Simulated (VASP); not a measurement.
# YAl3 (Pm-3m) in VASP: further runs, part 2 of 2

VASP 6.6.1. Earlier steps stand in the parts before.

### Step 3. Single point, LDA

Contents of INCAR:

```
PREC = Accurate
ENCUT = 520
EDIFF = 1E-6
ISMEAR = -1
SIGMA = 0.05
LREAL = F
LASPH = T
NELM = 100
ALGO = Normal
ISIF = 2
LWAVE = F
LCHARG = F
NBANDS = 18
```

Contents of KPOINTS:

```
Automatic mesh
0
Gamma
  6 6 6
```

Contents of POSCAR:

```
YAl3
1.0
    4.2400300000      0.0000000000      0.0000000000
    0.0000000000      4.2400300000      0.0000000000
    0.0000000000      0.0000000000      4.2400300000
Y Al
1 3
Direct
    0.0000000000      0.0000000000      0.0000000000
    0.0000000000      0.5000000000      0.5000000000
    0.5000000000      0.5000000000      0.0000000000
    0.5000000000      0.0000000000      0.5000000000
```

Potentials or basis: VASP PAW LDA potentials, release 64 (Y_sv, Al).

On the command line:

```sh
> cat potpaw_LDA.64/Y_sv/POTCAR potpaw_LDA.64/Al/POTCAR > POTCAR
> mpirun -np 1 vasp_std > vasp.out
```

OUTCAR:

```text
PREC = Accurate
   ENCUT = 520
   EDIFF = 1E-6
   ISMEAR = -1
   LREAL = F
   LASPH = T
   NELM = 100
   ISIF = 2

 ion  position               nearest neighbor table
   1  0.000  0.000  0.000-   2 3.00   3 3.00   4 3.00   2 3.00   4 3.00   2 3.00   3 3.00   2 3.00
                             3 3.00   4 3.00   4 3.00   3 3.00
   2  0.000  0.500  0.500-   1 3.00   3 3.00   4 3.00   1 3.00   3 3.00   1 3.00   4 3.00   1 3.00
                             3 3.00   4 3.00   3 3.00   4 3.00
   3  0.500  0.500  0.000-   1 3.00   2 3.00   4 3.00   2 3.00   4 3.00   1 3.00   4 3.00   4 3.00
                             1 3.00   2 3.00   2 3.00   1 3.00
   4  0.500  0.000  0.500-   1 3.00   2 3.00   3 3.00   1 3.00   3 3.00   2 3.00   3 3.00   3 3.00
                             1 3.00   2 3.00   1 3.00   2 3.00

  LATTYP: Found a simple cubic cell.
 ALAT       =     4.2400300000

  Lattice vectors:

 A1 = (   4.2400300000,   0.0000000000,   0.0000000000)
 A2 = (   0.0000000000,   4.2400300000,   0.0000000000)
 A3 = (   0.0000000000,   0.0000000000,   4.2400300000)

Analysis of symmetry for initial positions (statically):
=====================================================================
 Subroutine PRICEL returns:
 Original cell was already a primitive cell.

 Routine SETGRP: Setting up the symmetry group for a
 simple cubic supercell.

 Subroutine GETGRP returns: Found 48 space group operations
 (whereof 48 operations were pure point group operations)
 out of a pool of 48 trial point group operations.

The static configuration has the point symmetry O_h .

Analysis of symmetry for dynamics (positions and initial velocities):
=====================================================================
 Subroutine PRICEL returns:
 Original cell was already a primitive cell.

 Routine SETGRP: Setting up the symmetry group for a
 simple cubic supercell.

 Subroutine GETGRP returns: Found 48 space group operations
 (whereof 48 operations were pure point group operations)
 out of a pool of 48 trial point group operations.

[... 121 lines left out ...]
  Fermi-wavevector in a.u.,A,eV,Ry     =   1.048051  1.980530 14.944798  1.098412
  Thomas-Fermi vector in A             =   2.182957
   LORBIT       =      0    0 simple, 1 ext, 2 COOP (PROOUT), +10 PAW based schemes
   GGA     = CA    functional components
   LHFCALC =     F    Hartree Fock is set to
   AEXX    =    0.0000 exact exchange contribution
   IVDW    =     0    specifies the selected vdW correction
   LEPSILON=     F    determine dielectric tensor
   LRPA    =     F    only Hartree local field effects (RPA)
 non-spin polarized calculation
  energy-cutoff  :      520.00
  volume of cell :       76.23
 maximum number of plane-waves:      2103
 NGX is ok and might be reduce to    32
   NGX = 15   NGY = 15   NGZ = 15

 number of electron      20.0000003 magnetization

 Free energy of the ion-electron system (eV)
  ---------------------------------------------------
  ext. energy  EPLUGINS =         0.00000000
  ---------------------------------------------------
  free energy    TOTEN  =       -21.37049898 eV

  energy without entropy =      -21.35381942  energy(sigma->0) =      -21.36215920

 E-fermi :   6.3609     XC(G=0): -10.3970

 val. band max:        6.3398195763   @ k =   0.5000   0.3333   0.1667
 cond. band min:       6.4162333029   @ k =   0.1667   0.1667   0.0000
 fundamental gap:      0.0764137266
 Fermi energy:         6.3608509214

 k-point     1 :       0.0000    0.0000    0.0000
  band No.  band energies     occupation
      1     -35.3129      2.00000
      2     -15.5618      2.00000
      3     -15.5618      2.00000
      4     -15.5618      2.00000
      5      -3.0678      2.00000
      6       3.3786      2.00000
[... 397 lines left out ...]
      5       1.3739      2.00000
      6       1.3739      2.00000
[... 10 lines left out ...]
     17      11.8501      0.00000
     18      15.5437      0.00000

------------------------ aborting loop because EDIFF is reached ----------------------------------------

  FORCE on cell =-STRESS in cart. coord.  units (eV):
  Direction    XX          YY          ZZ          XY          YZ          ZX
  --------------------------------------------------------------------------------------
  -------------------------------------------------------------------------------------
  Total       -1.4026144     -1.4026144     -1.4026144     -0.0000000      0.0000000     -0.0000000
  in kB      -29.4809911    -29.4809911    -29.4809911     -0.0000000      0.0000000     -0.0000000
  external PRESSURE =     -29.4809911 kB  Pullay stress =       0.0000000 kB

 VOLUME and BASIS-vectors are now :
 -----------------------------------------------------------------------------
  energy-cutoff  :      520.00
  volume of cell :       76.23
      direct lattice vectors                 reciprocal lattice vectors
     4.240030000  0.000000000  0.000000000     0.235847388  0.000000000  0.000000000
     0.000000000  4.240030000  0.000000000     0.000000000  0.235847388  0.000000000
     0.000000000  0.000000000  4.240030000     0.000000000  0.000000000  0.235847388

 POSITION                                       TOTAL-FORCE (eV/Angst)
 -----------------------------------------------------------------------------------
      0.00000      0.00000      0.00000         0.000000      0.000000      0.000000
      0.00000      2.12001      2.12001         0.000000      0.000000      0.000000
      2.12001      2.12001      0.00000         0.000000      0.000000      0.000000
      2.12001      0.00000      2.12001         0.000000      0.000000      0.000000
 -----------------------------------------------------------------------------------
    total drift:                                0.000000      0.000000      0.000000

  FREE ENERGIE OF THE ION-ELECTRON SYSTEM (eV)
  ---------------------------------------------------
  free  energy   TOTEN  =       -21.3704989772 eV

  energy  without entropy=      -21.3538194205  energy(sigma->0) =      -21.36215920
```

OSZICAR:

```text
N       E                     dE             d eps       ncg     rms          rms(c)
DAV:   1     0.419988433248E+02    0.41999E+02   -0.88388E+03   720   0.990E+02
DAV:   2    -0.189664365587E+02   -0.60965E+02   -0.59143E+02   910   0.187E+02
DAV:   3    -0.216615419628E+02   -0.26951E+01   -0.26628E+01  1070   0.270E+01
DAV:   4    -0.217219218427E+02   -0.60380E-01   -0.60328E-01   906   0.391E+00
DAV:   5    -0.217230007269E+02   -0.10789E-02   -0.10788E-02  1002   0.477E-01    0.329E+01
DAV:   6    -0.214507907678E+02    0.27221E+00   -0.33845E-01   848   0.314E+00    0.210E+01
DAV:   7    -0.213822557897E+02    0.68535E-01   -0.47013E-01  1086   0.317E+00    0.179E+00
DAV:   8    -0.213705826598E+02    0.11673E-01   -0.76419E-02   784   0.161E+00    0.349E-01
DAV:   9    -0.213705014782E+02    0.81182E-04   -0.70168E-03   836   0.446E-01    0.141E-01
DAV:  10    -0.213705071258E+02   -0.56476E-05   -0.13338E-04   898   0.679E-02    0.572E-02
DAV:  11    -0.213705026793E+02    0.44465E-05   -0.99703E-05   804   0.542E-02    0.605E-02
DAV:  12    -0.213704990042E+02    0.36751E-05   -0.17187E-05   766   0.270E-02    0.552E-03
DAV:  13    -0.213704989772E+02    0.26981E-07   -0.17292E-06   752   0.739E-03
   1 F= -.21370499E+02 E0= -.21362159E+02  d E =-.166796E-01
```

It took 14 s on 1 thread of Intel Xeon 8259CL, shared host; peak memory 0.14 GiB.

What came out:

| Property | Result |
| --- | --- |
| Free energy | -21.3705 eV |
| Pressure | -2.9 GPa |
| Band gap on the k mesh | zero (bands 10 and 11 overlap by 2.56 eV) |

Levels at points of the mesh, in eV from the Fermi level:
| k point | band 7 | band 8 | band 9 | band 10 | band 11 | band 12 | band 13 | band 14 |
| --- | --- | --- | --- | --- | --- | --- | --- | --- |
| (0.00, 0.00, 0.00) | -2.98 | -1.50 | -1.50 | -1.50 | 1.61 | 1.61 | 1.61 | 1.66 |
| (0.50, 0.00, 0.00) | -1.85 | -1.85 | -1.69 | -0.07 | 1.21 | 1.21 | 1.62 | 2.10 |
| (0.50, 0.50, 0.00) | -5.13 | -4.05 | -0.72 | -0.72 | 1.04 | 1.33 | 2.70 | 2.97 |
| (0.50, 0.50, 0.50) | -4.99 | -4.12 | -2.24 | -2.24 | -2.24 | 1.59 | 3.60 | 3.60 |

### Step 4. Single point, r2SCAN

POSCAR is that of step 3.

Contents of INCAR.step1:

```
ALGO     = Normal         # electronic algorithm
EDIFF    = 1E-4           # SCF threshold, eV
ENCUT    = 520            # plane-wave cutoff, eV
GGA      = PE             # functional
ISMEAR   = -1             # smearing method
LASPH    = True           # aspherical terms in the spheres
LCHARG   = False          # write CHGCAR
LREAL    = False          # projectors in reciprocal space
LWAVE    = True           # write WAVECAR
NBANDS   = 18             # bands
NELM     = 80             # most SCF steps
PREC     = Accurate       # precision mode
SIGMA    = 0.05           # smearing width, eV
```

Contents of INCAR.step2:

```
ALGO     = Normal         # electronic algorithm
EDIFF    = 1E-6           # SCF threshold, eV
ENCUT    = 520            # plane-wave cutoff, eV
ISIF     = 2              # what is computed and relaxed
ISMEAR   = -1             # smearing method
ISTART   = 1            
LASPH    = True           # aspherical terms in the spheres
LCHARG   = False          # write CHGCAR
LMIXTAU  = True         
LREAL    = False          # projectors in reciprocal space
LWAVE    = False          # write WAVECAR
METAGGA  = R2SCAN         # meta-GGA
NBANDS   = 18             # bands
NELM     = 80             # most SCF steps
PREC     = Accurate       # precision mode
SIGMA    = 0.05           # smearing width, eV
```

Contents of KPOINTS:

```
k-points
0
Gamma
  6 6 6
```

Potentials or basis: VASP PAW PBE potentials, release 64 (Y_sv, Al).

On the command line:

```sh
> cat potpaw_PBE.64/Y_sv/POTCAR potpaw_PBE.64/Al/POTCAR > POTCAR
> cp INCAR.step1 INCAR
> mpirun -np 1 vasp_std > vasp.out
> cp INCAR.step2 INCAR
> mpirun -np 1 vasp_std > vasp.out
```

OUTCAR:

```text
EDIFF = 1E-6
   ENCUT = 520
   ISIF = 2
   ISMEAR = -1
   ISTART = 1
   LASPH = True
   LREAL = False
   METAGGA = R2SCAN
   NELM = 80
   PREC = Accurate

 ion  position               nearest neighbor table
   1  0.000  0.000  0.000-   2 3.00   3 3.00   4 3.00   2 3.00   4 3.00   2 3.00   3 3.00   2 3.00
                             3 3.00   4 3.00   4 3.00   3 3.00
   2  0.000  0.500  0.500-   1 3.00   3 3.00   4 3.00   1 3.00   3 3.00   1 3.00   4 3.00   1 3.00
                             3 3.00   4 3.00   3 3.00   4 3.00
   3  0.500  0.500  0.000-   1 3.00   2 3.00   4 3.00   2 3.00   4 3.00   1 3.00   4 3.00   4 3.00
                             1 3.00   2 3.00   2 3.00   1 3.00
   4  0.500  0.000  0.500-   1 3.00   2 3.00   3 3.00   1 3.00   3 3.00   2 3.00   3 3.00   3 3.00
                             1 3.00   2 3.00   1 3.00   2 3.00

  LATTYP: Found a simple cubic cell.
 ALAT       =     4.2400300000

  Lattice vectors:

 A1 = (   4.2400300000,   0.0000000000,   0.0000000000)
 A2 = (   0.0000000000,   4.2400300000,   0.0000000000)
 A3 = (   0.0000000000,   0.0000000000,   4.2400300000)

Analysis of symmetry for initial positions (statically):
=====================================================================
 Subroutine PRICEL returns:
 Original cell was already a primitive cell.

 Routine SETGRP: Setting up the symmetry group for a
 simple cubic supercell.

 Subroutine GETGRP returns: Found 48 space group operations
 (whereof 48 operations were pure point group operations)
 out of a pool of 48 trial point group operations.

The static configuration has the point symmetry O_h .

Analysis of symmetry for dynamics (positions and initial velocities):
=====================================================================
 Subroutine PRICEL returns:
 Original cell was already a primitive cell.

 Routine SETGRP: Setting up the symmetry group for a
 simple cubic supercell.

 Subroutine GETGRP returns: Found 48 space group operations
 (whereof 48 operations were pure point group operations)
 out of a pool of 48 trial point group operations.

The dynamic configuration has the point symmetry O_h .

 Subroutine INISYM returns: Found 48 space group operations
 (whereof 48 operations are pure point group operations),
 and found     1 'primitive' translations

----------------------------------------------------------------------------------------

                                     Primitive cell

  volume of cell :      76.2266

  direct lattice vectors                    reciprocal lattice vectors
     4.240030000  0.000000000  0.000000000     0.235847388  0.000000000  0.000000000
     0.000000000  4.240030000  0.000000000     0.000000000  0.235847388  0.000000000
     0.000000000  0.000000000  4.240030000     0.000000000  0.000000000  0.235847388

  length of vectors
     4.240030000  4.240030000  4.240030000     0.235847388  0.235847388  0.235847388

  position of ions in fractional coordinates (direct lattice)
     0.000000000  0.000000000  0.000000000
     0.000000000  0.500000000  0.500000000
     0.500000000  0.500000000  0.000000000
[... 29 lines left out ...]

 Subroutine IBZKPT returns following result:
 ===========================================

 Found     20 irreducible k-points:

 Following reciprocal coordinates:
            Coordinates               Weight
  0.000000  0.000000  0.000000      1.000000
  0.166667  0.000000  0.000000      6.000000
  0.333333  0.000000  0.000000      6.000000
  0.500000  0.000000  0.000000      3.000000
  0.166667  0.166667  0.000000     12.000000
  0.333333  0.166667  0.000000     24.000000
[... 12 lines left out ...]
  0.500000  0.500000  0.333333      6.000000
  0.500000  0.500000  0.500000      1.000000
   k-points           NKPTS =     20   k-points in BZ     NKDIM =     20   number of bands    NBANDS=     18
   number of dos      NEDOS =    301   number of ions     NIONS =      4
   total plane-waves  NPLWV =  32768
   dimension x,y,z NGX =    32 NGY =   32 NGZ =   32
   dimension x,y,z NGXF=    64 NGYF=   64 NGZF=   64
   ions per type =               1   3
   NGX,Y,Z   is equivalent  to a cutoff of  12.55, 12.55, 12.55 a.u.
   NGXF,Y,Z  is equivalent  to a cutoff of  25.09, 25.09, 25.09 a.u.
 SYSTEM =  unknown system
   PREC   = accura    normal or accurate (medium, high low for compatibility)
   ISTART =      1    job   : 0-new  1-cont  2-samecut
   ICHARG =      0    charge: 1-file 2-atom 10-const
   ISPIN  =      1    spin polarized calculation?
   LNONCOLLINEAR =      F non collinear calculations
   LSORBIT =      F    spin-orbit coupling
   LASPH  =      T    aspherical Exc in radial PAW
   ENCUT  =  520.0 eV  38.22 Ry    6.18 a.u.   7.88  7.88  7.88*2*pi/ulx,y,z
   NELM   =     80;   NELMIN=  2; NELMDL=  0     # of ELM steps
   EDIFF  = 0.1E-05   stopping-criterion for ELM
   LREAL  =      F    real-space projection
   EDIFFG = 0.1E-04   stopping-criterion for IOM
   NSW    =      0    number of steps for IOM
   IBRION =     -1    ionic relax: 0-MD 1-quasi-New 2-CG
   NFREE  =      0    steps in history (QN), initial steepest desc. (CG)
   ISIF   =      2    stress and relaxation
   ISYM   =      2    0-nonsym 1-usesym 2-fastsym
   POTIM  = 0.5000    time-step for ionic-motion
   TEBEG  =    0.0;   TEEND  =   0.0 temperature during run
   PSTRESS=    0.0 pullay stress
   NELECT =      20.0000    total number of electrons
   NUPDOWN=      -1.0000    fix difference up-down
   EMIN   =  10.00;   EMAX   =-10.00  energy-range for DOS
   EFERMI =   0.00;   METHOD = LEGACY
   ISMEAR =    -1;   SIGMA  =   0.05  broadening in eV -4-tet -1-fermi 0-gaus
   EFERMI_NEDOS =   21; number of points for ismear=-14 and -15
   IALGO  =     38    algorithm
   IMIX   =      4    mixing-type and parameters
     AMIX     =   0.40;   BMIX     =  1.00
     AMIX_MAG =   1.60;   BMIX_MAG =  1.00
  volume/ion in A,a.u.               =      19.06       128.60
  Fermi-wavevector in a.u.,A,eV,Ry     =   1.048051  1.980530 14.944798  1.098412
  Thomas-Fermi vector in A             =   2.182957
   LORBIT       =      0    0 simple, 1 ext, 2 COOP (PROOUT), +10 PAW based schemes
   METAGGA = R2SCAN    functional components
   LHFCALC =     F    Hartree Fock is set to
   AEXX    =    0.0000 exact exchange contribution
   IVDW    =     0    specifies the selected vdW correction
   LEPSILON=     F    determine dielectric tensor
   LRPA    =     F    only Hartree local field effects (RPA)
 non-spin polarized calculation
  energy-cutoff  :      520.00
  volume of cell :       76.23
 maximum number of plane-waves:      2103
 NGX is ok and might be reduce to    32
   NGX = 15   NGY = 15   NGZ = 15

 number of electron      20.0000003 magnetization

 Free energy of the ion-electron system (eV)
  ---------------------------------------------------
  ext. energy  EPLUGINS =         0.00000000
  ---------------------------------------------------
  free energy    TOTEN  =       -42.26873480 eV

  energy without entropy =      -42.25564495  energy(sigma->0) =      -42.26218987

 E-fermi :   6.6173     XC(G=0): -10.9122

 val. band max:        6.6157361473   @ k =   0.1667   0.1667   0.0000
 cond. band min:       6.7721019666   @ k =   0.3333   0.1667   0.0000
 fundamental gap:      0.1563658193
 Fermi energy:         6.6172891745

 k-point     1 :       0.0000    0.0000    0.0000
  band No.  band energies     occupation
      1     -36.7694      2.00000
      2     -16.2452      2.00000
      3     -16.2452      2.00000
      4     -16.2452      2.00000
      5      -3.4397      2.00000
      6       3.5199      2.00000
[... 397 lines left out ...]
      5       1.3769      2.00000
      6       1.3769      2.00000
[... 10 lines left out ...]
     17      12.5704      0.00000
     18      16.5405      0.00000

------------------------ aborting loop because EDIFF is reached ----------------------------------------

  FORCE on cell =-STRESS in cart. coord.  units (eV):
  Direction    XX          YY          ZZ          XY          YZ          ZX
  --------------------------------------------------------------------------------------
  -------------------------------------------------------------------------------------
  Total       -0.0183983     -0.0183983     -0.0183983      0.0000000      0.0000000     -0.0000000
  in kB       -0.3867067     -0.3867067     -0.3867067      0.0000000      0.0000000     -0.0000000
  external PRESSURE =      -0.3867067 kB  Pullay stress =       0.0000000 kB

 VOLUME and BASIS-vectors are now :
 -----------------------------------------------------------------------------
  energy-cutoff  :      520.00
  volume of cell :       76.23
      direct lattice vectors                 reciprocal lattice vectors
     4.240030000  0.000000000  0.000000000     0.235847388  0.000000000  0.000000000
     0.000000000  4.240030000  0.000000000     0.000000000  0.235847388  0.000000000
     0.000000000  0.000000000  4.240030000     0.000000000  0.000000000  0.235847388

 POSITION                                       TOTAL-FORCE (eV/Angst)
 -----------------------------------------------------------------------------------
      0.00000      0.00000      0.00000         0.000000      0.000000      0.000000
      0.00000      2.12001      2.12001         0.000000      0.000000      0.000000
      2.12001      2.12001      0.00000         0.000000      0.000000      0.000000
      2.12001      0.00000      2.12001         0.000000      0.000000      0.000000
 -----------------------------------------------------------------------------------
    total drift:                                0.000000      0.000000      0.000000

  FREE ENERGIE OF THE ION-ELECTRON SYSTEM (eV)
  ---------------------------------------------------
  free  energy   TOTEN  =       -42.2687348002 eV

  energy  without entropy=      -42.2556449486  energy(sigma->0) =      -42.26218987
```

Run time: 68 s. Hardware: 1 thread of Intel Xeon 8259CL, shared host; peak memory 0.18 GiB.

What came out:

```yaml
Free_energy: -42.2687 eV
Pressure: 0.0 GPa
Band_gap_on_the_k_mesh: zero (bands 10 and 11 overlap by 2.93 eV)
```

Levels at points of the mesh, in eV from the Fermi level:
```
           k point  band 6  band 7  band 8  band 9  band 10  band 11  band 12  band 13  band 14  band 15
(0.00, 0.00, 0.00)   -3.10   -3.10   -1.77   -1.77    -1.77     1.74     1.74     1.74     1.78     4.57
(0.50, 0.00, 0.00)   -7.39   -2.04   -2.04   -1.84     0.22     1.13     1.13     1.58     2.31     3.01
(0.50, 0.50, 0.00)   -5.50   -5.50   -4.39   -0.78    -0.78     0.95     1.51     3.04     3.11     3.11
(0.50, 0.50, 0.50)   -5.24   -5.24   -4.51   -2.62    -2.62    -2.62     1.82     4.02     4.02     5.95
```

Caveat: the PAW data sets were made with another functional, which shifts forces and pressure a little.

### Step 5. The runs side by side

```csv
level,potentials or basis,gap on the mesh (eV),pressure (GPa)
BLYP,"VASP PAW PBE potentials, release 64 (Y_sv, Al)",none,4.6
LDA,"VASP PAW LDA potentials, release 64 (Y_sv, Al)",none,-2.9
r2SCAN,"VASP PAW PBE potentials, release 64 (Y_sv, Al)",none,0.0
```

Alike in all rows: task single point; no spin polarisation; cell as given; k mesh 6 × 6 × 6; cutoff (eV) 520; smearing fermi-dirac 0.05 eV.

Caveats: the PAW data sets were made with another functional, which shifts forces and pressure a little (at least some runs); the cell stands under pressure (at least some runs).

Absolute energies hang on the potentials; compare differences alone.
